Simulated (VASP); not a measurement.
# ZrPbO3 (Cmmm) in VASP: a series of runs, part 2 of 2

VASP 6.6.1. The steps go on from the part before.

## (4) Single point, r2SCAN (strain +0.0100 x Voigt [0, 0, 0, 1, 0, 0])

POSCAR

```
ZrPbO3
1.0
    4.1595504344      0.0000000000      0.0000000000
    0.0000000000      4.1595504344      0.0207977522
    0.0000000000      0.0207977522      4.1595504344
Zr Pb O
1 1 3
Direct
    0.0000000000      0.0000000000      0.0000000000
    0.5000000000      0.5000000000      0.5000000000
    0.5000000000      0.0000000000      0.0000000000
    0.0000000000      0.0000000000      0.5000000000
    0.0000000000      0.5000000000      0.0000000000
```

INCAR.step1

```
SYSTEM = ZrPbO3
PREC = Accurate ; ENCUT = 520
ISMEAR = 0 ; SIGMA = 0.05
LREAL = .False. ; LASPH = .True.
NELM = 80 ; NBANDS = 30
GGA = PE ; ALGO = Normal
EDIFF = 1E-4 ; LWAVE = .True.
LCHARG = .False.
```

INCAR.step2

```
SYSTEM = ZrPbO3
PREC = Accurate ; ENCUT = 520
EDIFF = 1E-6 ; ISMEAR = 0
SIGMA = 0.05 ; LREAL = .False.
LASPH = .True. ; NELM = 80
ALGO = Normal ; ISIF = 2
LWAVE = .False. ; LCHARG = .False.
METAGGA = R2SCAN ; LMIXTAU = .True.
NBANDS = 30 ; ISTART = 1
```

KPOINTS

```
Automatic mesh
0
Gamma
  6 6 6
  0 0 0
```

Potentials or basis: VASP PAW PBE potentials, release 64 (Zr_sv, Pb_d, O).

Run with:

```
> cat potpaw_PBE.64/Zr_sv/POTCAR potpaw_PBE.64/Pb_d/POTCAR potpaw_PBE.64/O/POTCAR > POTCAR
> cp INCAR.step1 INCAR
> mpirun -np 1 vasp_std > vasp.out
> cp INCAR.step2 INCAR
> mpirun -np 1 vasp_std > vasp.out
```

OUTCAR:

```text
SYSTEM = ZrPbO3
   PREC = Accurate
   ENCUT = 520
   EDIFF = 1E-6
   ISMEAR = 0
   LREAL = .False.
   LASPH = .True.
   NELM = 80
   ISIF = 2
   METAGGA = R2SCAN
   ISTART = 1

 ion  position               nearest neighbor table
   1  0.000  0.000  0.000-   3 2.08   3 2.08   5 2.08   4 2.08   5 2.08   4 2.08   2 3.59   2 3.59
                             2 3.59   2 3.59   2 3.61   2 3.61   2 3.61   2 3.61
[... 1003 lines left out ...]
  --------------------------------------------------------------------------------------
  -------------------------------------------------------------------------------------
  Total        0.1178492      0.1174232      0.1174232      0.0000000     -0.3127592      0.0000000
  in kB        2.6236683      2.6141835      2.6141835      0.0000000     -6.9629347      0.0000000
  external PRESSURE =       2.6173451 kB  Pullay stress =       0.0000000 kB

 VOLUME and BASIS-vectors are now :
 -----------------------------------------------------------------------------
  energy-cutoff  :      520.00
  volume of cell :       71.97
      direct lattice vectors                 reciprocal lattice vectors
     4.159550434  0.000000000  0.000000000     0.240410596  0.000000000  0.000000000
     0.000000000  4.159550434  0.020797752     0.000000000  0.240416607 -0.001202083
     0.000000000  0.020797752  4.159550434     0.000000000 -0.001202083  0.240416607

 POSITION                                       TOTAL-FORCE (eV/Angst)
 -----------------------------------------------------------------------------------
      0.00000      0.00000      0.00000         0.000000     -0.000000     -0.000000
      2.07978      2.09017      2.09017         0.000000      0.000000     -0.000000
      2.07978      0.00000      0.00000         0.000000      0.000000      0.000000
      0.00000      0.01040      2.07978         0.000000     -0.000000     -0.000000
      0.00000      2.07978      0.01040         0.000000     -0.000000     -0.000000
 -----------------------------------------------------------------------------------
    total drift:                                0.000000      0.000000     -0.000000

  FREE ENERGIE OF THE ION-ELECTRON SYSTEM (eV)
  ---------------------------------------------------
  free  energy   TOTEN  =      -110.3596747634 eV

  energy  without entropy=     -110.3596747634  energy(sigma->0) =     -110.35967476
```

Run time: 3.3 min. Hardware: 1 thread of Intel Xeon Platinum 8259CL at 2.50GHz (Skylake/Cascade Lake), shared host; peak memory 0.26 GiB.

What came out:

* Free energy: -110.3597 eV
* Pressure: 0.3 GPa
* Band gap on the k mesh: 2.84 eV (least direct gap 2.88 eV)

Levels at points of the mesh, in eV from the valence-band top:
```
           k point  band 18  band 19  band 20  band 21  band 22  band 23  band 24  band 25  band 26  band 27
(0.00, 0.00, 0.00)    -1.03    -1.02    -0.47    -0.46    -0.44     4.22     4.23     4.24     6.91     6.94
(0.50, 0.00, 0.00)    -1.55    -1.26    -0.52    -0.47    -0.04     2.84     4.28     5.55     5.58     7.06
(0.00, 0.50, 0.00)    -1.57    -1.26    -0.49    -0.49    -0.04     2.84     4.27     5.57     5.57     7.10
(0.50, 0.50, 0.00)    -2.05    -2.04    -1.59    -0.84     0.00     4.82     4.89     4.89     6.40     6.40
(0.00, 0.50, 0.50)    -2.06    -2.03    -1.59    -0.84     0.00     4.82     4.85     4.93     6.38     6.43
(0.50, 0.50, 0.50)    -3.98    -3.54    -0.03    -0.02    -0.02     6.10     6.14     6.19     7.72     7.74
```

Caveat: the cell differs from its parent crystal (strain +0.0100 x Voigt [0, 0, 0, 1, 0, 0]); the PAW data sets were made with another functional, which shifts forces and pressure a little; spin-orbit coupling is left out, which moves the levels of the heavy elements.

## (5) Single point, r2SCAN (strain +0.0250 x Voigt [0, 0, 0, 1, 0, 0])

Edit POSCAR of step 4 so:

```diff
@@ -3,4 +3,4 @@
     4.1595504344      0.0000000000      0.0000000000
-    0.0000000000      4.1595504344      0.0207977522
-    0.0000000000      0.0207977522      4.1595504344
+    0.0000000000      4.1595504344      0.0519943804
+    0.0000000000      0.0519943804      4.1595504344
 Zr Pb O
```

INCAR.step1

```
ALGO = Normal ; EDIFF = 1E-4
ENCUT = 520 ; GGA = PE
ISMEAR = 0 ; LASPH = T
LCHARG = F ; LREAL = F
LWAVE = T ; NBANDS = 30
NELM = 80 ; PREC = Accurate
SIGMA = 0.05
```

INCAR.step2

```
ALGO = Normal ; EDIFF = 1E-6
ENCUT = 520 ; ISIF = 2
ISMEAR = 0 ; ISTART = 1
LASPH = T ; LCHARG = T
LELF = T ; LMIXTAU = T
LREAL = F ; LVHAR = T
LWAVE = F ; METAGGA = R2SCAN
NBANDS = 30 ; NELM = 80
PREC = Accurate ; SIGMA = 0.05
```

KPOINTS

```
k-points
0
Gamma
  6 6 6
```

Potentials or basis: VASP PAW PBE potentials, release 64 (Zr_sv, Pb_d, O).

Run with:

```
> cat potpaw_PBE.64/Zr_sv/POTCAR potpaw_PBE.64/Pb_d/POTCAR potpaw_PBE.64/O/POTCAR > POTCAR
> cp INCAR.step1 INCAR
> mpirun -np 1 vasp_std > vasp.out
> cp INCAR.step2 INCAR
> mpirun -np 1 vasp_std > vasp.out
```

OUTCAR:

```text
EDIFF = 1E-6
   ENCUT = 520
   ISIF = 2
   ISMEAR = 0
   ISTART = 1
   LASPH = T
   LREAL = F
   METAGGA = R2SCAN
   NELM = 80
   PREC = Accurate

 ion  position               nearest neighbor table
   1  0.000  0.000  0.000-   3 2.08   3 2.08   5 2.08   4 2.08   5 2.08   4 2.08   2 3.57   2 3.57
                             2 3.57   2 3.57   2 3.63   2 3.63   2 3.63   2 3.63
   2  0.500  0.500  0.500-   3 2.90   3 2.90   4 2.94   5 2.94   5 2.94   4 2.94   4 2.94   5 2.94
[... 1003 lines left out ...]
  -------------------------------------------------------------------------------------
  Total        0.1278690      0.1246928      0.1246928      0.0000000     -0.7832007      0.0000000
  in kB        2.8471120      2.7763920      2.7763920      0.0000000    -17.4386295      0.0000000
  external PRESSURE =       2.7999653 kB  Pullay stress =       0.0000000 kB

 VOLUME and BASIS-vectors are now :
 -----------------------------------------------------------------------------
  energy-cutoff  :      520.00
  volume of cell :       71.96
      direct lattice vectors                 reciprocal lattice vectors
     4.159550434  0.000000000  0.000000000     0.240410596  0.000000000  0.000000000
     0.000000000  4.159550434  0.051994380     0.000000000  0.240448166 -0.003005602
     0.000000000  0.051994380  4.159550434     0.000000000 -0.003005602  0.240448166

 POSITION                                       TOTAL-FORCE (eV/Angst)
 -----------------------------------------------------------------------------------
      0.00000      0.00000      0.00000         0.000000      0.000000     -0.000000
      2.07978      2.10577      2.10577         0.000000      0.000000     -0.000000
      2.07978      0.00000      0.00000         0.000000     -0.000000     -0.000000
      0.00000      0.02600      2.07978         0.000000      0.000000     -0.000000
      0.00000      2.07978      0.02600         0.000000      0.000000      0.000000
 -----------------------------------------------------------------------------------
    total drift:                                0.000000      0.000000     -0.000000

  FREE ENERGIE OF THE ION-ELECTRON SYSTEM (eV)
  ---------------------------------------------------
  free  energy   TOTEN  =      -110.3514540201 eV

  energy  without entropy=     -110.3514540201  energy(sigma->0) =     -110.35145402
```

OUTCAR.step1:

```text
EDIFF = 1E-4
   ENCUT = 520
   GGA = PE
   ISMEAR = 0
[... 1029 lines left out ...]
      2.07978      2.10577      2.10577         0.000000     -0.000000     -0.000000
      2.07978      0.00000      0.00000         0.000000     -0.000000     -0.000000
      0.00000      0.02600      2.07978         0.000000      0.000000     -0.000000
      0.00000      2.07978      0.02600         0.000000      0.000000      0.000000
 -----------------------------------------------------------------------------------
    total drift:                                0.000000      0.000000     -0.000000

  FREE ENERGIE OF THE ION-ELECTRON SYSTEM (eV)
  ---------------------------------------------------
  free  energy   TOTEN  =       -39.1706829397 eV

  energy  without entropy=      -39.1706829397  energy(sigma->0) =      -39.17068294
```

It took 3.8 min on 1 thread of Intel Xeon Platinum 8259CL at 2.50GHz (Skylake/Cascade Lake), shared host; peak memory 0.26 GiB.

Results:

* Free energy: -110.3515 eV
* Pressure: 0.3 GPa
* Band gap on the k mesh: 2.80 eV (least direct gap 2.85 eV)

Caveat: the cell differs from its parent crystal (strain +0.0250 x Voigt [0, 0, 0, 1, 0, 0]); the PAW data sets were made with another functional, which shifts forces and pressure a little; spin-orbit coupling is left out, which moves the levels of the heavy elements.

## (6) Overview

```csv
cell,gap on the mesh (eV),pressure (GPa)
"a = 4.160 Å, angles 88.3, 90.0, 90.0°, 5 atoms",2.79,0.3
"a = 4.160 Å, angles 91.1, 90.0, 90.0°, 5 atoms",2.82,0.3
"a = 4.160 Å, angles 89.4, 90.0, 90.0°, 5 atoms",2.84,0.3
"a = 4.160 Å, angles 88.6, 90.0, 90.0°, 5 atoms",2.80,0.3
```

Alike in all rows: task single point; level r2SCAN; potentials or basis VASP PAW PBE potentials, release 64 (Zr_sv, Pb_d, O); no spin polarisation; k mesh 6 × 6 × 6; cutoff (eV) 520; smearing gaussian 0.05 eV.

Caveats: the PAW data sets were made with another functional, which shifts forces and pressure a little; spin-orbit coupling is left out, which moves the levels of the heavy elements.

Absolute energies hang on the potentials; compare differences alone.
